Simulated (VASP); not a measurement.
**Gap, carriers and strain in RuSe2 (Pa-3)**

The runs below take RuSe2 at its given cell and follow the band edges through several levels. The start is a cell from a database of measured crystal structures.

Program: VASP 6.6.1. Level of theory: PBEsol, no spin polarisation; plane waves and PAW (Ru_pv, Se), in the first sound run; inputs show where later runs differ. Results are calculated unless marked as measured.

Most raw output is cut from this account.

**1. The structure**

Symmetry: Pa-3, No. 205, cubic system. The conventional cell has a = 5.934 Å, b = 5.934 Å, c = 5.934 Å, α = 90.00°, β = 90.00°, γ = 90.00°. Ru has 6 Se at 2.47 Å nearest. Se has 1 Se at 2.45 Å and 3 Ru at 2.47 Å nearest. Farther neighbours and most contacts between anions are not listed.

**2. Relaxation of the atoms**

The cell is kept as given; the atoms are relaxed first, so that no residual force shifts the band edges.

INCAR reads:

```
SYSTEM = RuSe2
PREC = Accurate
ENCUT = 400
EDIFF = 1E-06
NELM = 100
ISMEAR = 0
SIGMA = 0.02
LREAL = .FALSE.
ALGO = Normal
GGA = PS
NBANDS = 64
LORBIT = 11
LWAVE = .FALSE.
LCHARG = .FALSE.
KPAR = 8
IBRION = 2
NSW = 40
ISIF = 2
EDIFFG = -0.005
```

POSCAR reads:

```
RuSe2
1.0
    5.9336000000      0.0000000000      0.0000000000
    0.0000000000      5.9336000000      0.0000000000
    0.0000000000      0.0000000000      5.9336000000
Ru Se
4 8
Direct
    0.0000000000      0.0000000000      0.0000000000
    0.5000000000      0.0000000000      0.5000000000
    0.5000000000      0.5000000000      0.0000000000
    0.0000000000      0.5000000000      0.5000000000
    0.3806500000      0.3806500000      0.3806500000
    0.1193500000      0.6193500000      0.8806500000
    0.8806500000      0.1193500000      0.6193500000
    0.6193500000      0.8806500000      0.1193500000
    0.6193500000      0.6193500000      0.6193500000
    0.8806500000      0.3806500000      0.1193500000
    0.1193500000      0.8806500000      0.3806500000
    0.3806500000      0.1193500000      0.8806500000
```

KPOINTS reads:

```
Automatic mesh
0
Gamma
6 6 6
0 0 0
```

The projector-augmented-wave data sets are Ru_pv and Se (PBE family, release 64).

On the command line:

```console
> mpirun -np 8 vasp_std
```

It took 1.9 min on 8 MPI ranks of Intel Xeon Platinum 8488C (Sapphire Rapids), shared host; peak memory 3 GiB.

This run has no spin polarisation, although Ru can carry a moment. The gap is read on the k-mesh alone, so it is an upper bound where the band edges lie off the mesh. LASPH is off, so gradient terms of the non-spherical density inside the spheres are left out; for open d or f shells this can shift gaps and moments. The PAW data sets were made with PBE, which is usual practice but a small mismatch for other functionals. The run keeps the 24 symmetry operations of its start, so it cannot find a distortion of lower symmetry.

The steps of the relaxation:

```tsv
step	energy less that of the first step (eV)	largest force (eV/Å)
1	0.0000	0.3096
2	-0.0229	0.0764
3	-0.0245	0.0009
```

The atoms that moved most (Å):

```tsv
atom	dx	dy	dz	length
Se9	0.012	0.012	0.012	0.020
Se7	-0.012	0.012	0.012	0.020
Se6	0.012	0.012	-0.012	0.020
Se8	0.012	-0.012	0.012	0.020
Se12	-0.012	0.012	-0.012	0.020
Se11	0.012	-0.012	-0.012	0.020
Se10	-0.012	-0.012	0.012	0.020
Se5	-0.012	-0.012	-0.012	0.020
```

The relaxed structure:

```xyz
12
Lattice="5.9336 0.0000 0.0000 0.0000 5.9336 0.0000 0.0000 0.0000 5.9336" Properties=species:S:1:pos:R:3 pbc="T T T"
Ru    0.0000    0.0000    0.0000
Ru    2.9668    0.0000    2.9668
Ru    2.9668    2.9668    0.0000
Ru    0.0000    2.9668    2.9668
Se    2.2470    2.2470    2.2470
Se    0.7198    3.6866    5.2138
Se    5.2138    0.7198    3.6866
Se    3.6866    5.2138    0.7198
Se    3.6866    3.6866    3.6866
Se    5.2138    2.2470    0.7198
Se    0.7198    5.2138    2.2470
Se    2.2470    0.7198    5.2138
```

Numbers from this step:

| Quantity | Value |
| --- | --- |
| SCF cycles | 26 |
| electrons | 104 |
| bands | 64 |
| irreducible k-points | 24 |
| symmetry operations | 24 |
| free energy (TOTEN) | -77.2883 eV |
| Fermi energy | 7.265 eV |
| pressure | -1.373 GPa |
| metallic | no |
| valence top at k | 0.3333, 0, 0 |
| conduction bottom at k | 0, 0, 0 |
| least direct gap at k | 0, 0, 0 |
| gap on the k-mesh | 0.1883 eV |
| least direct gap on the k-mesh | 0.5391 eV |

The relaxation ends 2.0 meV an atom lower, with a largest force of 9.5e-4 eV/Å.

**3. Bands on a dense mesh**

A dense even mesh and a path are solved together, since either alone can miss a band edge.

Changes to INCAR since step 2:

```diff
@@ -10,3 +10,3 @@
 GGA = PS
-NBANDS = 64
+NBANDS = 80
 LORBIT = 11
@@ -15,5 +15,2 @@
 KPAR = 8
-IBRION = 2
-NSW = 40
 ISIF = 2
-EDIFFG = -0.005
```

POSCAR reads:

```
RuSe2
1.0
    5.9336000000      0.0000000000      0.0000000000
    0.0000000000      5.9336000000      0.0000000000
    0.0000000000      0.0000000000      5.9336000000
Ru Se
4 8
Direct
    0.0000000000      0.0000000000      0.0000000000
    0.5000000000      0.0000000000      0.5000000000
    0.5000000000      0.5000000000      0.0000000000
    0.0000000000      0.5000000000      0.5000000000
    0.3786884965      0.3786884965      0.3786884965
    0.1213115035      0.6213115035      0.8786884965
    0.8786884965      0.1213115035      0.6213115035
    0.6213115035      0.8786884965      0.1213115035
    0.6213115035      0.6213115035      0.6213115035
    0.8786884965      0.3786884965      0.1213115035
    0.1213115035      0.8786884965      0.3786884965
    0.3786884965      0.1213115035      0.8786884965
```

KPOINTS reads:

```
Automatic mesh
0
Gamma
8 8 8
0 0 0
```

KPOINTS_OPT reads:

```
Line mode
24
Line-mode
Reciprocal
  0.00000000   0.00000000   0.00000000 GAMMA
  0.00000000   0.50000000   0.00000000 X

  0.00000000   0.50000000   0.00000000 X
  0.50000000   0.50000000   0.00000000 M

  0.50000000   0.50000000   0.00000000 M
  0.00000000   0.00000000   0.00000000 GAMMA

  0.00000000   0.00000000   0.00000000 GAMMA
  0.50000000   0.50000000   0.50000000 R

  0.50000000   0.50000000   0.50000000 R
  0.00000000   0.50000000   0.00000000 X

  0.50000000   0.50000000   0.00000000 M
  0.50000000   0.50000000   0.50000000 R
```

On the command line:

```console
> mpirun -np 8 vasp_std
```

Elapsed: 4.5 min, on 8 MPI ranks; peak memory 6 GiB; 33 min of CPU time.

Numbers from this step:

```yaml
scf_cycles: 14
bands: 80
irreducible_k_points: 45
free_energy_toten: -77.2884 eV
pressure: -1.361 GPa
least_gap_on_mesh_and_path: 0.1567 eV
least_direct_gap_on_mesh_and_path: 0.5393 eV
valence_top_at_k: 0, 0.4130, 0
```

The electronic bands at the labelled points (eV, zero at the valence-band top; v1 is the highest filled band, c1 the lowest empty one):

```tsv
point	v4	v3	v2	v1	c1	c2	c3	c4
Γ	-0.39	-0.39	-0.39	-0.38	0.16	1.84	1.84	1.84
0.48 of the way	-0.51	-0.35	-0.24	-0.15	0.80	1.63	1.88	1.99
X	-0.23	-0.23	-0.04	-0.04	1.68	1.68	1.77	1.77
0.52 of the way	-0.19	-0.19	-0.15	-0.15	1.63	1.63	1.80	1.80
M	-0.18	-0.18	-0.18	-0.18	1.92	1.92	1.92	1.92
0.48 of the way	-0.31	-0.27	-0.20	-0.18	1.16	1.63	1.93	1.99
Γ	-0.39	-0.39	-0.39	-0.38	0.16	1.84	1.84	1.84
0.52 of the way	-0.46	-0.24	-0.24	-0.20	1.39	1.81	2.12	2.12
R	-0.75	-0.75	-0.75	-0.75	1.59	1.59	1.59	1.59
0.52 of the way	-0.40	-0.40	-0.11	-0.11	1.66	1.66	2.32	2.32
X	-0.23	-0.23	-0.04	-0.04	1.68	1.68	1.77	1.77
jump to M	-0.18	-0.18	-0.18	-0.18	1.92	1.92	1.92	1.92
0.48 of the way	-0.42	-0.42	-0.42	-0.42	1.90	1.90	1.90	1.90
R	-0.75	-0.75	-0.75	-0.75	1.59	1.59	1.59	1.59
```

Of the projections kept (Ru, Se), the largest for each band there; the rest of the weight can lie on other orbitals:

```tsv
point	v4	v3	v2	v1	c1	c2	c3	c4
Γ	Ru 0.89	Ru 0.89	Ru 0.89	Ru 0.98	Se 1.00	Ru 0.82	Ru 0.82	Ru 0.82
X	Ru 0.79	Ru 0.79	Ru 0.86	Ru 0.86	Ru 0.51	Ru 0.51	Se 0.56	Se 0.56
M	Ru 0.71	Ru 0.71	Ru 0.70	Ru 0.71	Ru 0.53	Ru 0.53	Ru 0.53	Ru 0.53
Γ	Ru 0.89	Ru 0.89	Ru 0.89	Ru 0.98	Se 1.00	Ru 0.82	Ru 0.82	Ru 0.82
R	Ru 0.97	Ru 0.97	Ru 0.97	Ru 0.97	Ru 0.83	Ru 0.83	Ru 0.83	Ru 0.83
X	Ru 0.79	Ru 0.79	Ru 0.86	Ru 0.86	Ru 0.51	Ru 0.51	Se 0.56	Se 0.56
```

The path shows an indirect gap of 0.16 eV (valence top between Γ and X, conduction bottom at Γ). The least direct gap is 0.54 eV.

**4. Effective masses**

Masses follow from the curvature at each edge; two step lengths test the parabola and the numerical noise.

INCAR reads:

```
SYSTEM = RuSe2
PREC = Accurate
ENCUT = 400
EDIFF = 1E-08
NELM = 100
ISMEAR = 0
SIGMA = 0.02
LREAL = .FALSE.
ALGO = Normal
GGA = PS
NBANDS = 64
LORBIT = 11
LWAVE = .FALSE.
LCHARG = .FALSE.
KPAR = 8
```

POSCAR is that of step 3.

KPOINTS reads:

```
Automatic mesh
0
Gamma
6 6 6
0 0 0
```

KPOINTS_OPT reads:

```
points round the band edges
26
Reciprocal
  0.0000000000   0.4130434800   0.0000000000 1
  0.0000000000   0.0000000000   0.0000000000 1
 -0.0075548942   0.4130434800   0.0000000000 1
  0.0075548942   0.4130434800   0.0000000000 1
  0.0000000000   0.4054885858   0.0000000000 1
  0.0000000000   0.4205983742   0.0000000000 1
  0.0000000000   0.4130434800  -0.0075548942 1
  0.0000000000   0.4130434800   0.0075548942 1
 -0.0283308531   0.4130434800   0.0000000000 1
  0.0283308531   0.4130434800   0.0000000000 1
  0.0000000000   0.3847126269   0.0000000000 1
  0.0000000000   0.4413743331   0.0000000000 1
  0.0000000000   0.4130434800  -0.0283308531 1
  0.0000000000   0.4130434800   0.0283308531 1
 -0.0075548942   0.0000000000   0.0000000000 1
  0.0075548942   0.0000000000   0.0000000000 1
  0.0000000000  -0.0075548942   0.0000000000 1
  0.0000000000   0.0075548942   0.0000000000 1
  0.0000000000   0.0000000000  -0.0075548942 1
  0.0000000000   0.0000000000   0.0075548942 1
 -0.0283308531   0.0000000000   0.0000000000 1
  0.0283308531   0.0000000000   0.0000000000 1
  0.0000000000  -0.0283308531   0.0000000000 1
  0.0000000000   0.0283308531   0.0000000000 1
  0.0000000000   0.0000000000  -0.0283308531 1
  0.0000000000   0.0000000000   0.0283308531 1
```

On the command line:

```console
> mpirun -np 8 vasp_std
```

Wall time 1.9 min (8 MPI ranks); peak memory 3.6 GiB; 14 min of CPU time.

Numbers from this step:

```
SCF cycles           : 18
bands                : 64
irreducible k-points : 24
free energy (TOTEN)  : -77.2883 eV
pressure             : -1.364 GPa
```

Central differences; holes have negative curvature. Effective masses along the Cartesian axes:

```tsv
edge	band from the gap	direction	step (Å⁻¹)	mass (electron masses)
VBM	-1	x	0.008	-1.709
VBM	-1	y	0.008	-0.8401
VBM	-1	z	0.008	-0.8623
VBM	-1	x	0.03	-1.696
VBM	-1	y	0.03	-0.8368
VBM	-1	z	0.03	-0.8695
CBM	1	x	0.008	0.2821
CBM	1	y	0.008	0.2821
CBM	1	z	0.008	0.2821
CBM	1	x	0.03	0.2839
CBM	1	y	0.03	0.2839
CBM	1	z	0.03	0.2839
```

The run ends at a pressure of -1.36 GPa, with forces up to 1.0e-3 eV/Å.

**5. Bands with spin-orbit coupling**

This step: PBEsol, spin-orbit coupling, no spin polarisation; plane waves and PAW (Ru_pv, Se) (VASP 6.6.1).

Spin-orbit coupling can split and shift the band edges, more so for heavy elements, so the bands are solved again with spinors.

INCAR reads:

```
SYSTEM = RuSe2
PREC = Accurate
ENCUT = 400
EDIFF = 1E-06
NELM = 100
ISMEAR = 0
SIGMA = 0.02
LREAL = .FALSE.
ALGO = Normal
GGA = PS
LNONCOLLINEAR = .TRUE.
MAGMOM = 0 0 0 0 0 0 0 0 0 0 0 0 0 0 0 0 0 0 0 0 0 0 0 0 0 0 0 0 0 0 0 0 0 0 0 0
NBANDS = 128
GGA_COMPAT = .FALSE.
LASPH = .TRUE.
LSORBIT = .TRUE.
LMAXMIX = 4
LORBIT = 11
LWAVE = .FALSE.
LCHARG = .FALSE.
KPAR = 8
ISIF = 2
```

POSCAR is that of step 4.

KPOINTS is that of step 4.

KPOINTS_OPT reads:

```
Line mode
16
Line-mode
Reciprocal
  0.00000000   0.00000000   0.00000000 GAMMA
  0.00000000   0.50000000   0.00000000 X

  0.00000000   0.50000000   0.00000000 X
  0.50000000   0.50000000   0.00000000 M

  0.50000000   0.50000000   0.00000000 M
  0.00000000   0.00000000   0.00000000 GAMMA

  0.00000000   0.00000000   0.00000000 GAMMA
  0.50000000   0.50000000   0.50000000 R

  0.50000000   0.50000000   0.50000000 R
  0.00000000   0.50000000   0.00000000 X

  0.50000000   0.50000000   0.00000000 M
  0.50000000   0.50000000   0.50000000 R
```

On the command line:

```console
> mpirun -np 8 vasp_ncl
```

Elapsed: 13 min, on 8 MPI ranks; peak memory 9.9 GiB.

LASPH is on here and off in the session's scalar semilocal runs, so a comparison with those holds both changes.

Numbers from this step:

| Item | Value |
| --- | --- |
| SCF cycles | 14 |
| bands | 128 |
| free energy (TOTEN) | -78.0111 eV |
| Fermi energy | 7.260 eV |
| pressure | -1.237 GPa |
| least gap on mesh and path | 0.1589 eV |
| least direct gap on mesh and path | 0.4510 eV |
| valence top at k | 0, 0.4, 0 |

The spin moment in the PAW sphere vanishes on all atoms.

On-site spin-orbit energy by atom:

```tsv
atom	on-site spin-orbit energy (eV)
Ru1	-0.265
Ru2	-0.265
Ru3	-0.265
Ru4	-0.265
Se5	-0.040
Se6	-0.040
Se7	-0.040
Se8	-0.040
Se9	-0.040
Se10	-0.040
Se11	-0.040
Se12	-0.040
```

The electronic bands at the labelled points (eV, zero at the valence-band top; v1 is the highest filled band, c1 the lowest empty one):

```tsv
point	v4	v3	v2	v1	c1	c2	c3	c4
Γ	-0.36	-0.36	-0.29	-0.29	0.16	0.16	1.82	1.82
0.47 of the way	-0.24	-0.24	-0.15	-0.15	0.77	0.77	1.64	1.64
X	-0.04	-0.04	-0.04	-0.04	1.67	1.67	1.67	1.67
0.53 of the way	-0.15	-0.15	-0.15	-0.15	1.63	1.63	1.63	1.63
M	-0.16	-0.16	-0.16	-0.16	1.91	1.91	1.91	1.91
0.53 of the way	-0.21	-0.21	-0.14	-0.14	1.06	1.06	1.64	1.64
Γ	-0.36	-0.36	-0.29	-0.29	0.16	0.16	1.82	1.82
0.47 of the way	-0.27	-0.27	-0.15	-0.15	1.31	1.31	1.73	1.73
R	-0.74	-0.74	-0.74	-0.74	1.57	1.57	1.57	1.57
0.53 of the way	-0.10	-0.10	-0.10	-0.10	1.65	1.65	1.65	1.65
X	-0.04	-0.04	-0.04	-0.04	1.67	1.67	1.67	1.67
jump to M	-0.16	-0.16	-0.16	-0.16	1.91	1.91	1.91	1.91
0.47 of the way	-0.40	-0.40	-0.37	-0.37	1.88	1.88	1.89	1.89
R	-0.74	-0.74	-0.74	-0.74	1.57	1.57	1.57	1.57
```

Of the projections kept (Ru, Se), the largest for each band there; the rest of the weight can lie on other orbitals:

```tsv
point	v4	v3	v2	v1	c1	c2	c3	c4
Γ	Ru 0.89	Ru 0.89	Ru 0.93	Ru 0.93	Se 1.00	Se 1.00	Ru 0.82	Ru 0.82
X	Ru 0.86	Ru 0.86	Ru 0.86	Ru 0.86	Ru 0.51	Ru 0.51	Ru 0.51	Ru 0.51
M	Ru 0.71	Ru 0.71	Ru 0.71	Ru 0.71	Ru 0.54	Ru 0.54	Ru 0.54	Ru 0.54
Γ	Ru 0.89	Ru 0.89	Ru 0.93	Ru 0.93	Se 1.00	Se 1.00	Ru 0.82	Ru 0.82
R	Ru 0.97	Ru 0.97	Ru 0.97	Ru 0.97	Ru 0.82	Ru 0.82	Ru 0.82	Ru 0.82
X	Ru 0.86	Ru 0.86	Ru 0.86	Ru 0.86	Ru 0.51	Ru 0.51	Ru 0.51	Ru 0.51
```

**6. Effective masses with spin-orbit coupling**

The masses are taken again with the coupling, at the edges of the step before.

Changes to INCAR since step 5:

```diff
@@ -3,3 +3,3 @@
 ENCUT = 400
-EDIFF = 1E-06
+EDIFF = 1E-08
 NELM = 100
@@ -21,2 +21 @@
 KPAR = 8
-ISIF = 2
```

POSCAR is that of step 5.

KPOINTS is that of step 5.

KPOINTS_OPT reads:

```
points round the band edges
26
Reciprocal
  0.0000000000   0.4000000000   0.0000000000 1
  0.0000000000   0.0000000000   0.0000000000 1
 -0.0075548942   0.4000000000   0.0000000000 1
  0.0075548942   0.4000000000   0.0000000000 1
  0.0000000000   0.3924451058   0.0000000000 1
  0.0000000000   0.4075548942   0.0000000000 1
  0.0000000000   0.4000000000  -0.0075548942 1
  0.0000000000   0.4000000000   0.0075548942 1
 -0.0283308531   0.4000000000   0.0000000000 1
  0.0283308531   0.4000000000   0.0000000000 1
  0.0000000000   0.3716691469   0.0000000000 1
  0.0000000000   0.4283308531   0.0000000000 1
  0.0000000000   0.4000000000  -0.0283308531 1
  0.0000000000   0.4000000000   0.0283308531 1
 -0.0075548942   0.0000000000   0.0000000000 1
  0.0075548942   0.0000000000   0.0000000000 1
  0.0000000000  -0.0075548942   0.0000000000 1
  0.0000000000   0.0075548942   0.0000000000 1
  0.0000000000   0.0000000000  -0.0075548942 1
  0.0000000000   0.0000000000   0.0075548942 1
 -0.0283308531   0.0000000000   0.0000000000 1
  0.0283308531   0.0000000000   0.0000000000 1
  0.0000000000  -0.0283308531   0.0000000000 1
  0.0000000000   0.0283308531   0.0000000000 1
  0.0000000000   0.0000000000  -0.0283308531 1
  0.0000000000   0.0000000000   0.0283308531 1
```

On the command line:

```console
> mpirun -np 8 vasp_ncl
```

Elapsed: 7.6 min, on 8 MPI ranks; peak memory 9.6 GiB.

Numbers from this step:

* SCF cycles: 17
* pressure: -1.227 GPa

The spin moment in the PAW sphere vanishes on all atoms.

On-site spin-orbit energy by atom:

```tsv
atom	on-site spin-orbit energy (eV)
Ru1	-0.265
Ru2	-0.265
Ru3	-0.265
Ru4	-0.265
Se5	-0.040
Se6	-0.040
Se7	-0.040
Se8	-0.040
Se9	-0.040
Se10	-0.040
Se11	-0.040
Se12	-0.040
```

Central differences; holes have negative curvature. Effective masses along the Cartesian axes:

```tsv
edge	band from the gap	direction	step (Å⁻¹)	mass (electron masses)
VBM	-1	x	0.008	-2.03
VBM	-2	x	0.008	-2.03
VBM	-1	y	0.008	-0.8786
VBM	-2	y	0.008	-0.8786
VBM	-1	z	0.008	-0.8906
VBM	-2	z	0.008	-0.8906
VBM	-1	x	0.03	-1.99
VBM	-2	x	0.03	-1.99
VBM	-1	y	0.03	-0.8627
VBM	-2	y	0.03	-0.8627
VBM	-1	z	0.03	-0.8821
VBM	-2	z	0.03	-0.8821
CBM	1	x	0.008	0.2813
CBM	2	x	0.008	0.2813
CBM	1	y	0.008	0.2813
CBM	2	y	0.008	0.2813
CBM	1	z	0.008	0.2813
CBM	2	z	0.008	0.2813
CBM	1	x	0.03	0.2832
CBM	2	x	0.03	0.2832
CBM	1	y	0.03	0.2832
CBM	2	y	0.03	0.2832
CBM	1	z	0.03	0.2832
CBM	2	z	0.03	0.2832
```

**7. Bands on the mesh of the strain series**

This step: PBEsol, no spin polarisation; plane waves and PAW (Ru_pv, Se) (VASP 6.6.1).

The unstrained gap is taken on the mesh of the strained cells, so that mesh errors cancel.

INCAR reads:

```
SYSTEM = RuSe2
PREC = Accurate
ENCUT = 400
EDIFF = 1E-06
NELM = 100
ISMEAR = 0
SIGMA = 0.02
LREAL = .FALSE.
ALGO = Normal
GGA = PS
NBANDS = 80
LORBIT = 11
LWAVE = .FALSE.
LCHARG = .FALSE.
KPAR = 8
ISIF = 2
```

POSCAR is that of step 6.

KPOINTS is that of step 6.

KPOINTS_OPT reads:

```
Line mode
16
Line-mode
Reciprocal
  0.00000000   0.00000000   0.00000000 GAMMA
  0.00000000   0.50000000   0.00000000 X

  0.00000000   0.50000000   0.00000000 X
  0.50000000   0.50000000   0.00000000 M

  0.50000000   0.50000000   0.00000000 M
  0.00000000   0.00000000   0.00000000 GAMMA

  0.00000000   0.00000000   0.00000000 GAMMA
  0.50000000   0.50000000   0.50000000 R

  0.50000000   0.50000000   0.50000000 R
  0.00000000   0.50000000   0.00000000 X

  0.50000000   0.50000000   0.00000000 M
  0.50000000   0.50000000   0.50000000 R
```

On the command line:

```console
> mpirun -np 8 vasp_std
```

Wall time 2.6 min (8 MPI ranks); peak memory 4.2 GiB.

This step gave:

* SCF cycles: 14
* bands: 80
* free energy (TOTEN): -77.2883 eV
* pressure: -1.361 GPa
* least gap on mesh and path: 0.1572 eV
* least direct gap on mesh and path: 0.5392 eV

The electronic bands at the labelled points (eV, zero at the valence-band top; v1 is the highest filled band, c1 the lowest empty one):

```tsv
point	v4	v3	v2	v1	c1	c2	c3	c4
Γ	-0.39	-0.39	-0.39	-0.38	0.16	1.84	1.84	1.84
0.47 of the way	-0.51	-0.35	-0.24	-0.16	0.77	1.64	1.88	1.98
X	-0.23	-0.23	-0.04	-0.04	1.68	1.68	1.77	1.77
0.53 of the way	-0.18	-0.18	-0.16	-0.16	1.63	1.63	1.80	1.80
M	-0.18	-0.18	-0.18	-0.18	1.92	1.92	1.92	1.92
0.53 of the way	-0.33	-0.31	-0.19	-0.19	1.06	1.65	1.94	1.96
Γ	-0.39	-0.39	-0.39	-0.38	0.16	1.84	1.84	1.84
0.47 of the way	-0.43	-0.27	-0.27	-0.18	1.31	1.74	1.99	1.99
R	-0.75	-0.75	-0.75	-0.75	1.59	1.59	1.59	1.59
0.53 of the way	-0.39	-0.39	-0.10	-0.10	1.65	1.65	2.31	2.31
X	-0.23	-0.23	-0.04	-0.04	1.68	1.68	1.77	1.77
jump to M	-0.18	-0.18	-0.18	-0.18	1.92	1.92	1.92	1.92
0.47 of the way	-0.41	-0.41	-0.41	-0.41	1.90	1.90	1.90	1.90
R	-0.75	-0.75	-0.75	-0.75	1.59	1.59	1.59	1.59
```

Of the projections kept (Ru, Se), the largest for each band there; the rest of the weight can lie on other orbitals:

```tsv
point	v4	v3	v2	v1	c1	c2	c3	c4
Γ	Ru 0.89	Ru 0.89	Ru 0.89	Ru 0.98	Se 1.00	Ru 0.82	Ru 0.82	Ru 0.82
X	Ru 0.79	Ru 0.79	Ru 0.86	Ru 0.86	Ru 0.51	Ru 0.51	Se 0.56	Se 0.56
M	Ru 0.71	Ru 0.71	Ru 0.71	Ru 0.71	Ru 0.53	Ru 0.53	Ru 0.53	Ru 0.53
Γ	Ru 0.89	Ru 0.89	Ru 0.89	Ru 0.98	Se 1.00	Ru 0.82	Ru 0.82	Ru 0.82
R	Ru 0.97	Ru 0.97	Ru 0.97	Ru 0.97	Ru 0.83	Ru 0.83	Ru 0.83	Ru 0.83
X	Ru 0.79	Ru 0.79	Ru 0.86	Ru 0.86	Ru 0.51	Ru 0.51	Se 0.56	Se 0.56
```

The value for the least gap on mesh and path stays at 0.157 eV, as in step 3 (changed since: k-mesh 6×6×6 and points per path segment 16).

**8. Strained cell, atoms relaxed, strain hydrostatic -0.5 %**

Strain can move atoms inside the cell where symmetry leaves them free, so a relaxation comes before the gap is read.

Changes to INCAR since step 7:

```diff
@@ -10,3 +10,3 @@
 GGA = PS
-NBANDS = 80
+NBANDS = 64
 LORBIT = 11
@@ -15,2 +15,5 @@
 KPAR = 8
+IBRION = 2
+NSW = 30
 ISIF = 2
+EDIFFG = -0.003
```

Changes to POSCAR since step 7:

```diff
@@ -2,5 +2,5 @@
 1.0
-    5.9336000000      0.0000000000      0.0000000000
-    0.0000000000      5.9336000000      0.0000000000
-    0.0000000000      0.0000000000      5.9336000000
+    5.9039320000      0.0000000000      0.0000000000
+    0.0000000000      5.9039320000      0.0000000000
+    0.0000000000      0.0000000000      5.9039320000
 Ru Se
```

KPOINTS is that of step 7.

On the command line:

```console
> mpirun -np 8 vasp_std
```

It took 49 s on 8 MPI ranks; peak memory 2.9 GiB.

No atom moved by 0.005 Å in the relaxation.

Numbers from this step:

- SCF cycles: 16
- bands: 64
- free energy (TOTEN): -77.2855 eV
- Fermi energy: 7.434 eV
- pressure: 1.054 GPa
- valence top at k: 0.3333, 0, 0
- gap on the k-mesh: 0.1753 eV
- least direct gap on the k-mesh: 0.5348 eV

[end of part 1 of 2]

[Lines on the potential files, build, host, timing and source positions are cut from VASP's logs without a mark.]

[Logs are printed without paths, hosts, clocks, repeated set-up lines and the standing remarks that a program may print on its own settings, such as how far it seeks lower states.]

[Hosts, paths, dates, database ids (printed as entryN), source tags and the programs' standing remarks are cut or masked in the printed files.]

[In band tables of VASP the shares of atoms and orbitals are scaled to a sum of 1 inside the atoms' spheres.]

[Gaps and slopes under strain along one axis are those of the sampled path and mesh points; where strain splits equal valleys, another of them can be the edge.]
